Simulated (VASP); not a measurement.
# ZrO2 (P4_2/nmc): a series in a change of volume

Strain engineering needs slopes: what does a change of volume do to the lattice and the band edges of ZrO2?

Calculated with VASP 6.6.1; LDA; plane waves and PAW (Zr_sv, O), in the first sound run; inputs show where later runs differ.

Most raw output is cut from this account.

## (1) The starting structure

It takes space group P4_2/nmc (No. 137, tetragonal). Conventional cell: a = 3.596 Å, b = 3.596 Å, c = 5.177 Å, α = 90.00°, β = 90.00°, γ = 90.00°. Nearest to Zr lie 8 O at 2.08 to 2.37 Å. Nearest to O lie 4 Zr at 2.08 to 2.37 Å. Farther neighbours and most contacts between anions are not listed.

As a file:

```xyz
6
Lattice="3.5961 0.0000 0.0000 0.0000 3.5961 0.0000 0.0000 0.0000 5.1770" Properties=species:S:1:pos:R:3 pbc="T T T"
Zr    0.0000    0.0000    0.0000
Zr    1.7980    1.7980    2.5885
O     0.0000    1.7980    1.0509
O     0.0000    1.7980    3.6394
O     1.7980    0.0000    1.5376
O     1.7980    0.0000    4.1261
```

## (2) Relax the crystal, LDA

The series starts from the cell that this level prefers, so that zero strain is near zero stress.

This step took 2 runs in a row; the last is shown.

Level: LDA; plane waves and PAW (Zr_sv, O).

File INCAR:

```
SYSTEM = ZrO2
PREC = Accurate
ENCUT = 600
EDIFF = 1E-07
NELM = 120
ISMEAR = 0
SIGMA = 0.02
LREAL = .FALSE.
ALGO = Normal
GGA = CA
NBANDS = 30
LASPH = .TRUE.
LORBIT = 11
LWAVE = .FALSE.
LCHARG = .FALSE.
KPAR = 16
IBRION = 2
NSW = 40
ISIF = 3
EDIFFG = -0.005
POTIM = 0.4
```

File POSCAR:

```
ZrO2
1.0
    3.5599907197      0.0000000000      0.0000000000
    0.0000000000      3.5599907197      0.0000000000
    0.0000000000      0.0000000000      5.1091217818
Zr O
2 4
Direct
    0.0000000000      0.0000000000      0.0000000000
    0.5000000000      0.5000000000      0.5000000000
    0.0000000000      0.5000000000      0.2083620255
    0.0000000000      0.5000000000      0.7083620255
    0.5000000000      0.0000000000      0.2916379745
    0.5000000000      0.0000000000      0.7916379745
```

File KPOINTS:

```
Automatic mesh
0
Gamma
8 8 6
0 0 0
```

Potentials, in the order of the species: Zr_sv and O (LDA family, release 64).

On the command line:

```sh
$ mpirun -np 16 vasp_std
```

It took 7 s on 16 MPI ranks of Intel Xeon 6975P-C (Granite Rapids), shared host; peak memory 3.9 GiB; 79 s of CPU time.

Read from the output:

```
energy(sigma→0) of the program : -62.8300 eV
stress, compression positive   : xx, yy, zz 0.03, 0.03, 0.03 GPa
volume                         : 64.751 Å³
ionic steps                    : 1
```

## (3) Relax at fixed volume, LDA

One member in full: the volume is scaled by 1.02, and shape and atoms relax at that volume.

Level: LDA; plane waves and PAW (Zr_sv, O).

Changes to INCAR since step 2:

```diff
@@ -15,7 +15,7 @@
 LCHARG = .FALSE.
-KPAR = 16
+KPAR = 4
 IBRION = 2
 NSW = 40
-ISIF = 3
-EDIFFG = -0.005
+ISIF = 4
+EDIFFG = -0.004
 POTIM = 0.4
```

Changes to POSCAR since step 2:

```diff
@@ -2,5 +2,5 @@
 1.0
-    3.5599907197      0.0000000000      0.0000000000
-    0.0000000000      3.5599907197      0.0000000000
-    0.0000000000      0.0000000000      5.1091217818
+    3.5835675043      0.0000000000      0.0000000000
+    0.0000000000      3.5835675043      0.0000000000
+    0.0000000000      0.0000000000      5.1429580115
 Zr O
```

KPOINTS is that of step 2.

On the command line:

```sh
$ mpirun -np 4 vasp_std
```

Run time: 79 s. Hardware: 4 MPI ranks; peak memory 0.96 GiB; 4 min of CPU time.

Read from the output:

- energy(sigma→0) of the program: -62.8182 eV
- stress, compression positive: xx, yy, zz -3.84, -3.84, -3.85 GPa
- ionic steps: 7

## (4) Dielectric response, LDA

Linear response gives the dielectric tensors, Born charges and zone-centre modes.

Level: LDA; plane waves and PAW (Zr_sv, O).

File INCAR:

```
SYSTEM = ZrO2
PREC = Accurate
ENCUT = 600
EDIFF = 1E-08
NELM = 120
ISMEAR = 0
SIGMA = 0.02
LREAL = .FALSE.
ALGO = Normal
GGA = CA
NBANDS = 30
LASPH = .TRUE.
LWAVE = .FALSE.
LCHARG = .FALSE.
KPAR = 4
LEPSILON = .TRUE.
IBRION = 8
NSW = 1
```

File POSCAR:

```
ZrO2
1.0
    3.5786779326      0.0000000000      0.0000000000
    0.0000000000      3.5786779326      0.0000000000
    0.0000000000      0.0000000000      5.1570213285
Zr O
2 4
Direct
    0.0000000000      0.0000000000      0.0000000000
    0.5000000000      0.5000000000      0.5000000000
    0.0000000000      0.5000000000      0.2035903238
    0.0000000000      0.5000000000      0.7035903238
    0.5000000000      0.0000000000      0.2964096762
    0.5000000000      0.0000000000      0.7964096762
```

File KPOINTS:

```
Automatic mesh
0
Gamma
6 6 5
0 0 0
```

On the command line:

```sh
$ mpirun -np 4 vasp_std
```

It took 6.6 min on 4 MPI ranks; peak memory 2 GiB.

Read from the output:

```
ε∞, diagonal : 5.79, 5.79, 5.20
```

## (5) Gap at another level, r2SCAN

The gap is read on the mesh at a level that opens it further.

Level: r2SCAN; plane waves and PAW (Zr_sv, O).

File INCAR:

```
SYSTEM = ZrO2
PREC = Accurate
ENCUT = 600
EDIFF = 1E-06
NELM = 100
ISMEAR = 0
SIGMA = 0.02
LREAL = .FALSE.
ALGO = Normal
METAGGA = R2SCAN
LASPH = .TRUE.
NBANDS = 28
LWAVE = .FALSE.
LCHARG = .FALSE.
KPAR = 4
```

POSCAR is that of step 4.

File KPOINTS:

```
Automatic mesh
0
Gamma
7 7 5
0 0 0
```

On the command line:

```sh
$ mpirun -np 4 vasp_std
```

It took 37 s on 4 MPI ranks; peak memory 0.88 GiB; 2.3 min of CPU time.

This run gave:

| Item | Value |
| --- | --- |
| energy(sigma→0) of the program | -577.5421 eV |
| stress, compression positive | xx, yy, zz 4.64, 4.64, 4.81 GPa |

The run ends at a pressure of 4.69 GPa, with forces up to 0.0012 eV/Å.

## (6) Gap at another level, TB-mBJ

Level: TB-mBJ; plane waves and PAW (Zr_sv, O).

TB-mBJ has no energy functional, so the total energy, stress and pressure in this output mean nothing.

Changes to INCAR since step 5:

```diff
@@ -4,3 +4,3 @@
 EDIFF = 1E-06
-NELM = 100
+NELM = 150
 ISMEAR = 0
@@ -9,3 +9,3 @@
 ALGO = Normal
-METAGGA = R2SCAN
+METAGGA = MBJ
 LASPH = .TRUE.
```

POSCAR is that of step 5.

KPOINTS is that of step 5.

On the command line:

```sh
$ mpirun -np 4 vasp_std
```

It took 38 s on 4 MPI ranks; peak memory 0.91 GiB.

## (7) Gap at another level, HSE06

Level: HSE06; plane waves and PAW (Zr_sv, O).

File INCAR:

```
SYSTEM = ZrO2
PREC = Accurate
ENCUT = 600
EDIFF = 1E-05
NELM = 100
ISMEAR = 0
SIGMA = 0.02
LREAL = .FALSE.
ALGO = Normal
LHFCALC = .TRUE.
AEXX = 0.25
GGA = PE
HFSCREEN = 0.2
LASPH = .TRUE.
NBANDS = 28
PRECFOCK = Fast
LWAVE = .FALSE.
LCHARG = .FALSE.
KPAR = 4
```

POSCAR is that of step 6.

File KPOINTS:

```
Automatic mesh
0
Gamma
4 4 3
0 0 0
```

On the command line:

```sh
$ mpirun -np 4 vasp_std
```

Elapsed: 2 min, on 4 MPI ranks; peak memory 1.2 GiB; 7.4 min of CPU time.

This run gave:

| Item | Value |
| --- | --- |
| energy(sigma→0) of the program | -69.4162 eV |

## (8) The table

Hybrid runs start from orbitals of a short LDA run, not shown.

Runs beyond LDA use the data sets made with LDA; this shifts their levels slightly, and their total energies have another zero (at TB-mBJ, which has no energy functional, they mean nothing).

The other members went through these steps as far as the tables show, with the same cutoff and, step by step, the same mesh (but for the dielectric runs, see below); 38 runs are not shown. The session took 5.7 core hours (wall time by ranks) on a shared machine.

The dielectric columns come from linear-response runs at LDA, run where the gap exceeds a picked 1.2 eV, on meshes that differ between rows: 6×6×5 at 0.94, 0.96, 0.98, 1, 1.02, 1.04; 6×6×4 at 1.06. A change between rows on different meshes is not the strain's alone.

```csv
volume over the relaxed volume,volume (Å³/atom),pressure (GPa),energy above the unstrained row (meV/atom),"gap on the mesh, LDA (eV)",ε∞ (mean),static ε (mean),"largest Born charge, mean of the diagonal (e)",lowest optical mode (cm⁻¹),highest mode without LO–TO splitting (cm⁻¹)
0.940,10.144,15.184,30.960,3.799,5.696,27.034,5.655,166.326,723.884
0.960,10.360,9.531,13.684,3.875,5.667,29.529,5.606,159.942,702.091
0.980,10.576,4.513,3.654,3.906,5.640,33.226,5.564,152.388,682.408
1,10.792,0.032,0.000,3.933,5.617,38.466,5.529,145.512,662.835
1.020,11.008,-3.846,1.957,3.945,5.592,47.152,5.496,124.470,643.531
1.040,11.223,-7.230,8.841,3.937,5.568,59.578,5.468,100.299,627.169
1.060,11.439,-10.163,20.021,3.924,5.545,90.939,5.445,74.746,615.947
```

A cubic of the pressure in ln(V/V₀) through all rows has the slope −B at V₀: B = 208 GPa, and its curvature gives B′ = 5.5.

Gaps at r2SCAN, read on its mesh alone:

```csv
volume over the relaxed volume,gap (eV)
0.940,4.487
0.960,4.581
0.980,4.638
1,4.617
1.020,4.600
1.040,4.587
1.060,4.577
```

Gaps at TB-mBJ, read on its mesh alone:

```csv
volume over the relaxed volume,gap (eV)
0.940,5.032
0.960,5.099
0.980,5.132
1,5.093
1.020,5.058
1.040,5.027
1.060,4.999
```

Gaps at HSE06, read on its mesh alone, with one row partly withheld:

```csv
volume over the relaxed volume,gap (eV)
0.940,5.607
0.960,5.683
0.980,5.717
1,5.747
1.020,5.762
1.040,?
1.060,5.708
```

## (9) Working out the slope

The quantity to fit is the gap at HSE06: 5.607, 5.683, 5.717, 5.747, 5.762, 5.708 eV in the rows shown.

A least-squares parabola through the 6 rows shown, with u the logarithm of the volume ratio: E = − 24.70 u² + 0.7620 u + 5.750 (eV), r.m.s. residual 0.0049 eV.

For the withheld row, u = 0.03922, the fit gives 5.7415 eV.

## (10) Prediction against calculation

The calculation gives 5.7335 eV, so the prediction is 0.0080 eV too high, within twice the residual of the fit.

The rows do not lie on one parabola (a picked bound of 1 % of their span for the r.m.s. residual). Levels that cross, a degenerate level that splits or an edge that moves to another point can do that; which it is was not traced. So the linear term is no slope at zero strain, and none is listed.

## (11) Outcome

| Item | Value |
| --- | --- |
| bulk modulus | 208 GPa |
| gap of the unstrained cell, r2SCAN | 4.62 eV |
| gap of the unstrained cell, TB-mBJ | 5.09 eV |
| gap of the unstrained cell, HSE06 | 5.75 eV |
| error of the predicted row | 8.0 meV |

In words: The slope of the energy gives 0.54 GPa at the relaxed volume where the pressure column has 0.03 GPa, a mark of the finite basis. r2SCAN opens gaps somewhat over GGA but leaves them below measured values as a rule. TB-mBJ is a potential fitted for gaps; it has no energy functional, so its total energies and forces mean nothing, and its bands tend to come out too narrow. HSE06 ran on a coarser mesh than the semilocal levels. Temperature, zero-point motion and excitons are left out.

[Lines on the potential files, build, host, timing and source positions are cut from VASP's logs without a mark.]

[Logs are printed without paths, hosts, clocks, repeated set-up lines and the standing remarks that a program may print on its own settings, such as how far it seeks lower states.]

[Hosts, paths, dates, database ids (printed as entryN), source tags and the programs' standing remarks are cut or masked in the printed files.]

[In band tables of VASP the shares of atoms and orbitals are scaled to a sum of 1 inside the atoms' spheres.]
